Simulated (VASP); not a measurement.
# In2Au (Fm-3m) in VASP: further runs

The runs below take In2Au through single point, with r2SCAN.

All numbers are computed with VASP 6.6.1; they aren't measurements. Logs are shortened: lines on timing, memory, paths and dates and some standing lists are left out, and cuts for length are marked.

### Step 1. The cell of the first run

The structure is cubic, space group Fm-3m (No. 225). Conventional cell: a = 6.502 Å, b = 6.502 Å, c = 6.502 Å, α = 90.00°, β = 90.00°, γ = 90.00°. Within 3.7 Å of In (site symmetry -43m) lie 4 Au at 2.82 Å and 6 In at 3.25 Å. Within 3.7 Å of Au (site symmetry m-3m) lie 8 In at 2.82 Å.

### Step 2. Single point, r2SCAN

Input file POSCAR:

```
In2Au
1.0
    0.0000000000      3.2510000000      3.2510000000
    3.2510000000      0.0000000000      3.2510000000
    3.2510000000      3.2510000000      0.0000000000
In Au
2 1
Direct
    0.2500000000      0.2500000000      0.2500000000
    0.7500000000      0.7500000000      0.7500000000
    0.0000000000      0.0000000000      0.0000000000
```

Input file INCAR.step1:

```
SYSTEM = In2Au
PREC     = Accurate       ! precision mode
ENCUT    = 520            ! plane-wave cutoff, eV
ISMEAR   = -1             ! smearing method
SIGMA    = 0.25           ! smearing width, eV
LREAL    = .False.        ! projectors in reciprocal space
LASPH    = .True.         ! aspherical terms in the spheres
NELM     = 100            ! most SCF steps
NBANDS   = 26             ! bands
GGA      = PE             ! functional
ALGO     = Normal         ! electronic algorithm
EDIFF    = 1E-4           ! SCF threshold, eV
LWAVE    = .True.         ! write WAVECAR
LCHARG   = .False.        ! write CHGCAR
```

Input file INCAR.step2:

```
SYSTEM = In2Au
PREC     = Accurate       ! precision mode
ENCUT    = 520            ! plane-wave cutoff, eV
EDIFF    = 1E-7           ! SCF threshold, eV
ISMEAR   = -1             ! smearing method
SIGMA    = 0.25           ! smearing width, eV
LREAL    = .False.        ! projectors in reciprocal space
LASPH    = .True.         ! aspherical terms in the spheres
NELM     = 100            ! most SCF steps
ALGO     = Normal         ! electronic algorithm
ISIF     = 2              ! what is computed and relaxed
LWAVE    = .False.        ! write WAVECAR
LCHARG   = .True.         ! write CHGCAR
METAGGA  = R2SCAN         ! meta-GGA
LMIXTAU  = .True.       
LELF     = .True.         ! ELF
LVHAR    = .True.       
NBANDS   = 26             ! bands
ISTART   = 1
```

Input file KPOINTS:

```
Automatic mesh
0
Gamma
  8 8 8
  0 0 0
```

Potentials or basis: VASP PAW PBE potentials, release 64 (In_d, Au).

Launch:

```bash
cat potpaw_PBE.64/In_d/POTCAR potpaw_PBE.64/Au/POTCAR > POTCAR
cp INCAR.step1 INCAR
mpirun -np 1 vasp_std > vasp.out
cp INCAR.step2 INCAR
mpirun -np 1 vasp_std > vasp.out
```

OUTCAR:

```text
SYSTEM = In2Au
   PREC = Accurate
   ENCUT = 520
   EDIFF = 1E-7
   ISMEAR = -1
   LREAL = .False.
   LASPH = .True.
   NELM = 100
   ISIF = 2
   METAGGA = R2SCAN
   ISTART = 1

 ion  position               nearest neighbor table
   1  0.250  0.250  0.250-   3 2.82   3 2.82   3 2.82   3 2.82   2 3.25   2 3.25   2 3.25   2 3.25
                             2 3.25   2 3.25
   2  0.750  0.750  0.750-   3 2.82   3 2.82   3 2.82   3 2.82   1 3.25   1 3.25   1 3.25   1 3.25
                             1 3.25   1 3.25
   3  0.000  0.000  0.000-   2 2.82   2 2.82   2 2.82   1 2.82   2 2.82   1 2.82   1 2.82   1 2.82

  LATTYP: Found a face centered cubic cell.
 ALAT       =     6.5020000000

  Lattice vectors:

 A1 = (   0.0000000000,   3.2510000000,   3.2510000000)
 A2 = (   3.2510000000,   0.0000000000,   3.2510000000)
 A3 = (   3.2510000000,   3.2510000000,   0.0000000000)

Analysis of symmetry for initial positions (statically):
=====================================================================
 Subroutine PRICEL returns:
 Original cell was already a primitive cell.

 Routine SETGRP: Setting up the symmetry group for a
 face centered cubic supercell.

 Subroutine GETGRP returns: Found 48 space group operations
 (whereof 48 operations were pure point group operations)
 out of a pool of 48 trial point group operations.

The static configuration has the point symmetry O_h .

Analysis of symmetry for dynamics (positions and initial velocities):
=====================================================================
 Subroutine PRICEL returns:
 Original cell was already a primitive cell.

 Routine SETGRP: Setting up the symmetry group for a
 face centered cubic supercell.

 Subroutine GETGRP returns: Found 48 space group operations
 (whereof 48 operations were pure point group operations)
 out of a pool of 48 trial point group operations.

The dynamic configuration has the point symmetry O_h .

 Subroutine INISYM returns: Found 48 space group operations
 (whereof 48 operations are pure point group operations),
 and found     1 'primitive' translations

----------------------------------------------------------------------------------------

                                     Primitive cell

  volume of cell :      68.7196

  direct lattice vectors                    reciprocal lattice vectors
     0.000000000  3.251000000  3.251000000    -0.153798831  0.153798831  0.153798831
     3.251000000  0.000000000  3.251000000     0.153798831 -0.153798831  0.153798831
     3.251000000  3.251000000  0.000000000     0.153798831  0.153798831 -0.153798831

  length of vectors
     4.597608291  4.597608291  4.597608291     0.266387390  0.266387390  0.266387390

  position of ions in fractional coordinates (direct lattice)
     0.250000000  0.250000000  0.250000000
     0.750000000  0.750000000  0.750000000
     0.000000000  0.000000000  0.000000000

  ion indices of the primitive-cell ions
   primitive index   ion index
                 1           1
                 2           2
                 3           3

----------------------------------------------------------------------------------------

 KPOINTS: Automatic mesh

Automatic generation of k-mesh.
 Grid dimensions read from file:
 generate k-points for:    8    8    8

 Generating k-lattice:

  Cartesian coordinates                     Fractional coordinates (reciprocal lattice)
    -0.019224854  0.019224854  0.019224854     0.125000000  0.000000000  0.000000000
     0.019224854 -0.019224854  0.019224854     0.000000000  0.125000000  0.000000000
     0.019224854  0.019224854 -0.019224854     0.000000000  0.000000000  0.125000000

  Length of vectors
     0.033298424  0.033298424  0.033298424

  Shift w.r.t. Gamma in fractional coordinates (k-lattice)
     0.000000000  0.000000000  0.000000000

 Subroutine IBZKPT returns following result:
 ===========================================

 Found     29 irreducible k-points:

 Following reciprocal coordinates:
            Coordinates               Weight
  0.000000  0.000000  0.000000      1.000000
  0.125000  0.000000  0.000000      8.000000
  0.250000  0.000000  0.000000      8.000000
  0.375000  0.000000  0.000000      8.000000
  0.500000  0.000000  0.000000      4.000000
  0.125000  0.125000  0.000000      6.000000
[... 16 lines left out ...]
  0.500000  0.250000  0.125000     48.000000
 -0.375000  0.250000  0.125000     24.000000
 [... further k-points ...]
   k-points           NKPTS =     29   k-points in BZ     NKDIM =     29   number of bands    NBANDS=     26
   number of dos      NEDOS =    301   number of ions     NIONS =      3
   total plane-waves  NPLWV =  46656
   dimension x,y,z NGX =    36 NGY =   36 NGZ =   36
   dimension x,y,z NGXF=    72 NGYF=   72 NGZF=   72
   ions per type =               2   1
   NGX,Y,Z   is equivalent  to a cutoff of  13.02, 13.02, 13.02 a.u.
   NGXF,Y,Z  is equivalent  to a cutoff of  26.03, 26.03, 26.03 a.u.
 SYSTEM =  In2Au
   PREC   = accura    normal or accurate (medium, high low for compatibility)
   ISTART =      1    job   : 0-new  1-cont  2-samecut
   ICHARG =      0    charge: 1-file 2-atom 10-const
   ISPIN  =      1    spin polarized calculation?
   LNONCOLLINEAR =      F non collinear calculations
   LSORBIT =      F    spin-orbit coupling
   LASPH  =      T    aspherical Exc in radial PAW
   ENCUT  =  520.0 eV  38.22 Ry    6.18 a.u.   8.55  8.55  8.55*2*pi/ulx,y,z
   NELM   =    100;   NELMIN=  2; NELMDL=  0     # of ELM steps
   EDIFF  = 0.1E-06   stopping-criterion for ELM
   LREAL  =      F    real-space projection
   EDIFFG = 0.1E-05   stopping-criterion for IOM
   NSW    =      0    number of steps for IOM
   IBRION =     -1    ionic relax: 0-MD 1-quasi-New 2-CG
   NFREE  =      0    steps in history (QN), initial steepest desc. (CG)
   ISIF   =      2    stress and relaxation
   ISYM   =      2    0-nonsym 1-usesym 2-fastsym
   POTIM  = 0.5000    time-step for ionic-motion
   TEBEG  =    0.0;   TEEND  =   0.0 temperature during run
   PSTRESS=    0.0 pullay stress
   NELECT =      37.0000    total number of electrons
   NUPDOWN=      -1.0000    fix difference up-down
   EMIN   =  10.00;   EMAX   =-10.00  energy-range for DOS
   EFERMI =   0.00;   METHOD = LEGACY
   ISMEAR =    -1;   SIGMA  =   0.25  broadening in eV -4-tet -1-fermi 0-gaus
   EFERMI_NEDOS =   21; number of points for ismear=-14 and -15
   IALGO  =     38    algorithm
   IMIX   =      4    mixing-type and parameters
     AMIX     =   0.40;   BMIX     =  1.00
     AMIX_MAG =   1.60;   BMIX_MAG =  1.00
  volume/ion in A,a.u.               =      22.91       154.58
  Fermi-wavevector in a.u.,A,eV,Ry     =   1.331829  2.516792 24.133582  1.773768
  Thomas-Fermi vector in A             =   2.460810
   LORBIT       =      0    0 simple, 1 ext, 2 COOP (PROOUT), +10 PAW based schemes
   METAGGA = R2SCAN    functional components
   LHFCALC =     F    Hartree Fock is set to
   AEXX    =    0.0000 exact exchange contribution
   IVDW    =     0    specifies the selected vdW correction
   LEPSILON=     F    determine dielectric tensor
   LRPA    =     F    only Hartree local field effects (RPA)
 non-spin polarized calculation
  energy-cutoff  :      520.00
  volume of cell :       68.72
 maximum number of plane-waves:      1868
 NGX is ok and might be reduce to    36
   NGX = 17   NGY = 17   NGZ = 17

 number of electron      36.9999987 magnetization

 Free energy of the ion-electron system (eV)
  ---------------------------------------------------
  ext. energy  EPLUGINS =         0.00000000
  ---------------------------------------------------
  free energy    TOTEN  =       -96.75760544 eV

  energy without entropy =      -96.56688057  energy(sigma->0) =      -96.66224300

 E-fermi :   8.1492     XC(G=0): -11.6149

 val. band max:        8.1381487297   @ k =   0.2500   0.2500   0.0000
 cond. band min:       8.2728556667   @ k =   0.3750   0.1250   0.0000
 fundamental gap:      0.1347069370
 Fermi energy:         8.1492035471

 k-point     1 :       0.0000    0.0000    0.0000
  band No.  band energies     occupation
      1      -7.4554      2.00000
      2      -7.4554      2.00000
      3      -7.2935      2.00000
      4      -7.2935      2.00000
      5      -7.2935      2.00000
      6      -7.0018      2.00000
[... 18 lines left out ...]
     25      14.0268      0.00000
     26      14.0268      0.00000

 k-point     2 :       0.1250    0.0000    0.0000
  band No.  band energies     occupation
      1      -7.4308      2.00000
      2      -7.4308      2.00000
      3      -7.2937      2.00000
      4      -7.2819      2.00000
      5      -7.2819      2.00000
      6      -7.0118      2.00000
[... 18 lines left out ...]
     25      14.1210      0.00000
     26      14.1211      0.00000

 k-point     3 :       0.2500    0.0000    0.0000
  band No.  band energies     occupation
      1      -7.3610      2.00000
      2      -7.3610      2.00000
      3      -7.2829      2.00000
      4      -7.2488      2.00000
      5      -7.2488      2.00000
      6      -7.0412      2.00000
[... 18 lines left out ...]
     25      15.0850      0.00000
     26      15.0850      0.00000

 k-point     4 :       0.3750    0.0000    0.0000
  band No.  band energies     occupation
      1      -7.2573      2.00000
      2      -7.2573      2.00000
      3      -7.2479      2.00000
      4      -7.1996      2.00000
      5      -7.1996      2.00000
      6      -7.0870      2.00000
[... 18 lines left out ...]
     25      16.5436      0.00000
     26      16.5436      0.00000

 k-point     5 :       0.5000    0.0000    0.0000
  band No.  band energies     occupation
      1      -7.2139      2.00000
      2      -7.1522      2.00000
      3      -7.1522      2.00000
      4      -7.1495      2.00000
      5      -7.1495      2.00000
      6      -7.1383      2.00000
[... 18 lines left out ...]
     25      17.5192      0.00000
     26      17.9605      0.00000

 k-point     6 :       0.1250    0.1250    0.0000
  band No.  band energies     occupation
      1      -7.4471      2.00000
      2      -7.4006      2.00000
      3      -7.3080      2.00000
      4      -7.2722      2.00000
      5      -7.2722      2.00000
      6      -7.0185      2.00000
[... 427 lines left out ...]
 k-point    21 :       0.5000    0.5000    0.0000
  band No.  band energies     occupation
      1      -7.3987      2.00000
      2      -7.3886      2.00000
      3      -7.2542      2.00000
      4      -7.1450      2.00000
      5      -7.1450      2.00000
      6      -7.1163      2.00000
[... 18 lines left out ...]
     25      19.0745      0.00000
     26      19.4543      0.00000

 k-point    22 :       0.3750    0.2500    0.1250
  band No.  band energies     occupation
      1      -7.3909      2.00000
      2      -7.3169      2.00000
      3      -7.2424      2.00000
      4      -7.2207      2.00000
      5      -7.1970      2.00000
      6      -7.0890      2.00000
[... 18 lines left out ...]
     25      15.7676      0.00000
     26      18.0786      0.00000

 k-point    23 :       0.5000    0.2500    0.1250
  band No.  band energies     occupation
      1      -7.3352      2.00000
      2      -7.2914      2.00000
      3      -7.1835      2.00000
      4      -7.1566      2.00000
      5      -7.1535      2.00000
      6      -7.1379      2.00000
[... 18 lines left out ...]
     25      16.8932      0.00000
     26      17.9497      0.00000

 k-point    24 :      -0.3750    0.2500    0.1250
  band No.  band energies     occupation
      1      -7.2645      2.00000
      2      -7.2537      2.00000
      3      -7.2448      2.00000
      4      -7.2009      2.00000
      5      -7.1445      2.00000
      6      -7.1282      2.00000
[... 18 lines left out ...]
     25      15.8097      0.00000
     26      18.3575      0.00000

 [... further k-points ...]
[... 5 lines left out ...]
  --------------------------------------------------------------------------------------
  -------------------------------------------------------------------------------------
  Total        1.2199679      1.2199679      1.2199679     -0.0000000     -0.0000000      0.0000000
  in kB       28.4431762     28.4431762     28.4431762     -0.0000000     -0.0000000      0.0000000
  external PRESSURE =      28.4431762 kB  Pullay stress =       0.0000000 kB

 VOLUME and BASIS-vectors are now :
 -----------------------------------------------------------------------------
  energy-cutoff  :      520.00
  volume of cell :       68.72
      direct lattice vectors                 reciprocal lattice vectors
     0.000000000  3.251000000  3.251000000    -0.153798831  0.153798831  0.153798831
     3.251000000  0.000000000  3.251000000     0.153798831 -0.153798831  0.153798831
     3.251000000  3.251000000  0.000000000     0.153798831  0.153798831 -0.153798831

 POSITION                                       TOTAL-FORCE (eV/Angst)
 -----------------------------------------------------------------------------------
      1.62550      1.62550      1.62550        -0.000000     -0.000000     -0.000000
      4.87650      4.87650      4.87650         0.000000      0.000000      0.000000
      0.00000      0.00000      0.00000        -0.000000     -0.000000      0.000000
 -----------------------------------------------------------------------------------
    total drift:                                0.000000      0.000000      0.000000

  FREE ENERGIE OF THE ION-ELECTRON SYSTEM (eV)
  ---------------------------------------------------
  free  energy   TOTEN  =       -96.7576054407 eV

  energy  without entropy=      -96.5668805669  energy(sigma->0) =      -96.66224300
```

Run time: 3 min. Hardware: 1 thread of Intel Xeon Platinum 8375C at 2.90GHz (Ice Lake), shared host; peak memory 0.24 GiB.

Results:

* Free energy: -96.7576 eV
* Pressure: 2.8 GPa
* Band gap on the k mesh: zero (an odd number of electrons rules out a gap without spin polarisation)

Levels at points of the mesh, in eV from the Fermi level:
```
           k point  band 17  band 18  band 19  band 20  band 21  band 22
(0.00, 0.00, 0.00)     0.58     3.18     3.18     3.18     3.77     3.77
(0.50, 0.00, 0.00)    -5.05     0.77     0.77     1.92     3.03     3.76
(0.50, 0.50, 0.00)    -4.62    -2.09    -2.09    -0.20     2.51     9.52
```

Caveat: the PAW data sets were made with another functional, which shifts forces and pressure a little; spin-orbit coupling is left out, which moves the levels of the heavy elements.

(Part 1 of 2 ends here.)
